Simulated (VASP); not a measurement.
# CdAu (P-6m2) in VASP: further runs

CdAu is run at these levels: PBEsol; tasks: single point.

Program: VASP 6.6.1. These are calculated values, not measurements. Logs are shortened: lines on timing, memory, paths and dates and some standing lists are left out, and cuts for length are marked.

## (1) The cell of the first run

The structure is hexagonal, space group P-6m2 (No. 187). Conventional cell: a = 3.329 Å, b = 3.329 Å, c = 4.216 Å, α = 90.00°, β = 90.00°, γ = 120.00°. Within 3.8 Å of Cd (site symmetry -6m2) lie 6 Au at 2.85 Å and 6 Cd at 3.33 Å. Within 3.8 Å of Au (site symmetry -6m2) lie 6 Cd at 2.85 Å and 6 Au at 3.33 Å.

## (2) Single point, PBEsol (volume 20.229 Å^3 an atom, c/a of the conventional cell 1.2665)

File INCAR:

```
PREC     = Accurate       # precision mode
ENCUT    = 520            # plane-wave cutoff, eV
EDIFF    = 1E-6           # SCF threshold, eV
ISMEAR   = 0              # smearing method
SIGMA    = 0.15           # smearing width, eV
LREAL    = F              # projectors in reciprocal space
LASPH    = T              # aspherical terms in the spheres
NELM     = 80             # most SCF steps
ALGO     = Fast           # electronic algorithm
ISIF     = 2              # what is computed and relaxed
LWAVE    = F              # write WAVECAR
LCHARG   = F              # write CHGCAR
GGA      = PS             # functional
NBANDS   = 18             # bands
```

File KPOINTS:

```
Automatic mesh
0
Gamma
  18 18 12
```

File POSCAR:

```
CdAu
1.0
    3.3288139906      0.0000000000      0.0000000000
   -1.6644069953      2.8828374804      0.0000000000
    0.0000000000      0.0000000000      4.2159429191
Cd Au
1 1
Direct
    0.0000000000      0.0000000000      0.0000000000
    0.3333333333      0.6666666667      0.5000000000
```

Potentials or basis: VASP PAW PBE potentials, release 64 (Cd, Au).

Launch:

```console
> cat potpaw_PBE.64/Cd/POTCAR potpaw_PBE.64/Au/POTCAR > POTCAR
> mpirun -np 1 vasp_std > vasp.out
```

OUTCAR:

```text
PREC = Accurate
   ENCUT = 520
   EDIFF = 1E-6
   ISMEAR = 0
   LREAL = F
   LASPH = T
   NELM = 80
   ISIF = 2
   GGA = PS

 ion  position               nearest neighbor table
   1  0.000  0.000  0.000-   2 2.85   2 2.85   2 2.85   2 2.85   2 2.85   2 2.85
   2  0.333  0.667  0.500-   1 2.85   1 2.85   1 2.85   1 2.85   1 2.85   1 2.85

  LATTYP: Found a hexagonal cell.
 ALAT       =     3.3288139906
 C/A-ratio  =     1.2665000000

  Lattice vectors:

 A1 = (   3.3288139906,   0.0000000000,   0.0000000000)
 A2 = (  -1.6644069953,   2.8828374804,   0.0000000000)
 A3 = (   0.0000000000,   0.0000000000,   4.2159429191)

Analysis of symmetry for initial positions (statically):
=====================================================================
 Subroutine PRICEL returns:
 Original cell was already a primitive cell.

 Routine SETGRP: Setting up the symmetry group for a
 hexagonal supercell.

 Subroutine GETGRP returns: Found 12 space group operations
 (whereof 12 operations were pure point group operations)
 out of a pool of 24 trial point group operations.

The static configuration has the point symmetry D_3h.

Analysis of symmetry for dynamics (positions and initial velocities):
=====================================================================
 Subroutine PRICEL returns:
 Original cell was already a primitive cell.

 Routine SETGRP: Setting up the symmetry group for a
 hexagonal supercell.

 Subroutine GETGRP returns: Found 12 space group operations
 (whereof 12 operations were pure point group operations)
 out of a pool of 24 trial point group operations.

The dynamic configuration has the point symmetry D_3h.

 Subroutine INISYM returns: Found 12 space group operations
 (whereof 12 operations are pure point group operations),
 and found     1 'primitive' translations

----------------------------------------------------------------------------------------

                                     Primitive cell

  volume of cell :      40.4580

  direct lattice vectors                    reciprocal lattice vectors
     3.328813991  0.000000000  0.000000000     0.300407293  0.173440232  0.000000000
    -1.664406995  2.882837480  0.000000000     0.000000000  0.346880463  0.000000000
     0.000000000  0.000000000  4.215942919     0.000000000  0.000000000  0.237194862

  length of vectors
     3.328813991  3.328813991  4.215942919     0.346880463  0.346880463  0.237194862
[... 74 lines left out ...]
   ICHARG =      2    charge: 1-file 2-atom 10-const
   ISPIN  =      1    spin polarized calculation?
   LNONCOLLINEAR =      F non collinear calculations
   LSORBIT =      F    spin-orbit coupling
   LASPH  =      T    aspherical Exc in radial PAW
   ENCUT  =  520.0 eV  38.22 Ry    6.18 a.u.   6.19  6.19  7.84*2*pi/ulx,y,z
   NELM   =     80;   NELMIN=  2; NELMDL= -5     # of ELM steps
   EDIFF  = 0.1E-05   stopping-criterion for ELM
   LREAL  =      F    real-space projection
   EDIFFG = 0.1E-04   stopping-criterion for IOM
   NSW    =      0    number of steps for IOM
   IBRION =     -1    ionic relax: 0-MD 1-quasi-New 2-CG
   NFREE  =      0    steps in history (QN), initial steepest desc. (CG)
   ISIF   =      2    stress and relaxation
   ISYM   =      2    0-nonsym 1-usesym 2-fastsym
   POTIM  = 0.5000    time-step for ionic-motion
   TEBEG  =    0.0;   TEEND  =   0.0 temperature during run
   PSTRESS=    0.0 pullay stress
   NELECT =      23.0000    total number of electrons
   NUPDOWN=      -1.0000    fix difference up-down
   EMIN   =  10.00;   EMAX   =-10.00  energy-range for DOS
   EFERMI =   0.00;   METHOD = LEGACY
   ISMEAR =     0;   SIGMA  =   0.15  broadening in eV -4-tet -1-fermi 0-gaus
   EFERMI_NEDOS =   21; number of points for ismear=-14 and -15
   IALGO  =     68    algorithm
   IMIX   =      4    mixing-type and parameters
     AMIX     =   0.40;   BMIX     =  1.00
     AMIX_MAG =   1.60;   BMIX_MAG =  1.00
  volume/ion in A,a.u.               =      20.23       136.51
  Fermi-wavevector in a.u.,A,eV,Ry     =   1.356176  2.562801 25.024007  1.839213
  Thomas-Fermi vector in A             =   2.483201
   LORBIT       =      0    0 simple, 1 ext, 2 COOP (PROOUT), +10 PAW based schemes
   GGA     = PS    functional components
   LHFCALC =     F    Hartree Fock is set to
   AEXX    =    0.0000 exact exchange contribution
   IVDW    =     0    specifies the selected vdW correction
   LEPSILON=     F    determine dielectric tensor
   LRPA    =     F    only Hartree local field effects (RPA)
 non-spin polarized calculation
 RMM-DIIS sequential band-by-band and
 Gauss-broadening in eV      SIGMA  =   0.15
  energy-cutoff  :      520.00
  volume of cell :       40.46
 maximum number of plane-waves:      1108
 NGX is ok and might be reduce to    28
   NGX = 13   NGY = 13   NGZ = 15

 number of electron      23.0000004 magnetization

 Free energy of the ion-electron system (eV)
  ---------------------------------------------------
  ext. energy  EPLUGINS =         0.00000000
  ---------------------------------------------------
  free energy    TOTEN  =        -5.25183727 eV

  energy without entropy =       -5.24486925  energy(sigma->0) =       -5.24835326

 E-fermi :   4.8895     XC(G=0): -11.6876

 val. band max:        4.8857973993   @ k =   0.3889   0.0556   0.0000
 cond. band min:       4.9023208814   @ k =   0.3333   0.2222   0.5000
 fundamental gap:      0.0165234820
 Fermi energy:         4.8894866925

 k-point     1 :       0.0000    0.0000    0.0000
  band No.  band energies     occupation
      1      -4.1015      2.00000
      2      -3.8847      2.00000
      3      -3.6937      2.00000
      4      -3.6937      2.00000
      5      -3.5020      2.00000
      6      -3.5020      2.00000
[... 481 lines left out ...]
      5      -3.2553      2.00000
      6      -0.4792      2.00000
[... 10 lines left out ...]
     17      15.1661      0.00000
     18      17.9330      0.00000

 [... further k-points ...]
[... 5 lines left out ...]
  --------------------------------------------------------------------------------------
  -------------------------------------------------------------------------------------
  Total       -1.2082508     -1.2082508     -0.9002571      0.0000000      0.0000000      0.0000000
  in kB      -47.8479429    -47.8479430    -35.6510843      0.0000000      0.0000000      0.0000000
  external PRESSURE =     -43.7823234 kB  Pullay stress =       0.0000000 kB

 VOLUME and BASIS-vectors are now :
 -----------------------------------------------------------------------------
  energy-cutoff  :      520.00
  volume of cell :       40.46
      direct lattice vectors                 reciprocal lattice vectors
     3.328813991  0.000000000  0.000000000     0.300407293  0.173440232  0.000000000
    -1.664406995  2.882837480  0.000000000     0.000000000  0.346880463  0.000000000
     0.000000000  0.000000000  4.215942919     0.000000000  0.000000000  0.237194862

 POSITION                                       TOTAL-FORCE (eV/Angst)
 -----------------------------------------------------------------------------------
      0.00000      0.00000      0.00000        -0.000000      0.000000      0.000000
     -0.00000      1.92189      2.10797         0.000000      0.000000      0.000000
 -----------------------------------------------------------------------------------
    total drift:                               -0.000000      0.000000     -0.000000

  FREE ENERGIE OF THE ION-ELECTRON SYSTEM (eV)
  ---------------------------------------------------
  free  energy   TOTEN  =        -5.2518372718 eV

  energy  without entropy=       -5.2448692471  energy(sigma->0) =       -5.24835326
```

OSZICAR:

```text
N       E                     dE             d eps       ncg     rms          rms(c)
DAV:   1     0.148788518281E+03    0.14879E+03   -0.12323E+04  9644   0.123E+03
DAV:   2    -0.244768806736E+01   -0.15124E+03   -0.14508E+03  9670   0.304E+02
DAV:   3    -0.565628113572E+01   -0.32086E+01   -0.31990E+01 10898   0.498E+01
DAV:   4    -0.566646649364E+01   -0.10185E-01   -0.10184E-01 10390   0.257E+00
DAV:   5    -0.566654813153E+01   -0.81638E-04   -0.81637E-04 10324   0.249E-01    0.707E+00
RMM:   6    -0.528933023459E+01    0.37722E+00   -0.83824E-01  9352   0.707E+00    0.470E+00
RMM:   7    -0.525808581689E+01    0.31244E-01   -0.46701E-02  9646   0.168E+00    0.268E+00
RMM:   8    -0.525196546291E+01    0.61204E-02   -0.90144E-03  9935   0.949E-01    0.190E-01
RMM:   9    -0.525184093344E+01    0.12453E-03   -0.77242E-04 10207   0.249E-01    0.111E-01
RMM:  10    -0.525183630118E+01    0.46323E-05   -0.14332E-04 10418   0.924E-02    0.258E-02
RMM:  11    -0.525183698089E+01   -0.67971E-06   -0.25033E-05 10569   0.386E-02    0.111E-02
RMM:  12    -0.525183727179E+01   -0.29090E-06   -0.54865E-06  9028   0.187E-02
   1 F= -.52518373E+01 E0= -.52483533E+01  d E =-.696802E-02
```

Run time: 1.7 min. Hardware: 1 thread of Oxide Virtual Turin-like, shared host; peak memory 0.29 GiB.

What came out:

```yaml
Free_energy: -5.2518 eV
Pressure: -4.4 GPa
```

Levels at points of the mesh, in eV from the Fermi level:
```
           k point  band 8  band 9  band 10  band 11  band 12  band 13  band 14  band 15  band 16  band 17
(0.00, 0.00, 0.00)   -4.06   -4.06    -3.41    -3.41     0.62     4.16    11.09    11.09    12.10    14.02
(0.50, 0.00, 0.00)   -4.38   -3.35    -2.80    -2.56    -1.16     5.67     6.26     6.69     7.64     9.92
(0.00, 0.00, 0.50)   -4.03   -3.82    -3.82    -3.47    -3.47    12.08    12.08    12.33    12.37    13.67
(0.50, 0.00, 0.50)   -3.96   -3.44    -2.78    -1.20    -0.43     0.95     2.25     9.44     9.63    10.84
```

Caveat: the PAW data sets were made with another functional, which shifts forces and pressure a little; spin-orbit coupling is left out, which moves the levels of the heavy elements.

(Continued in part 2 of 2.)
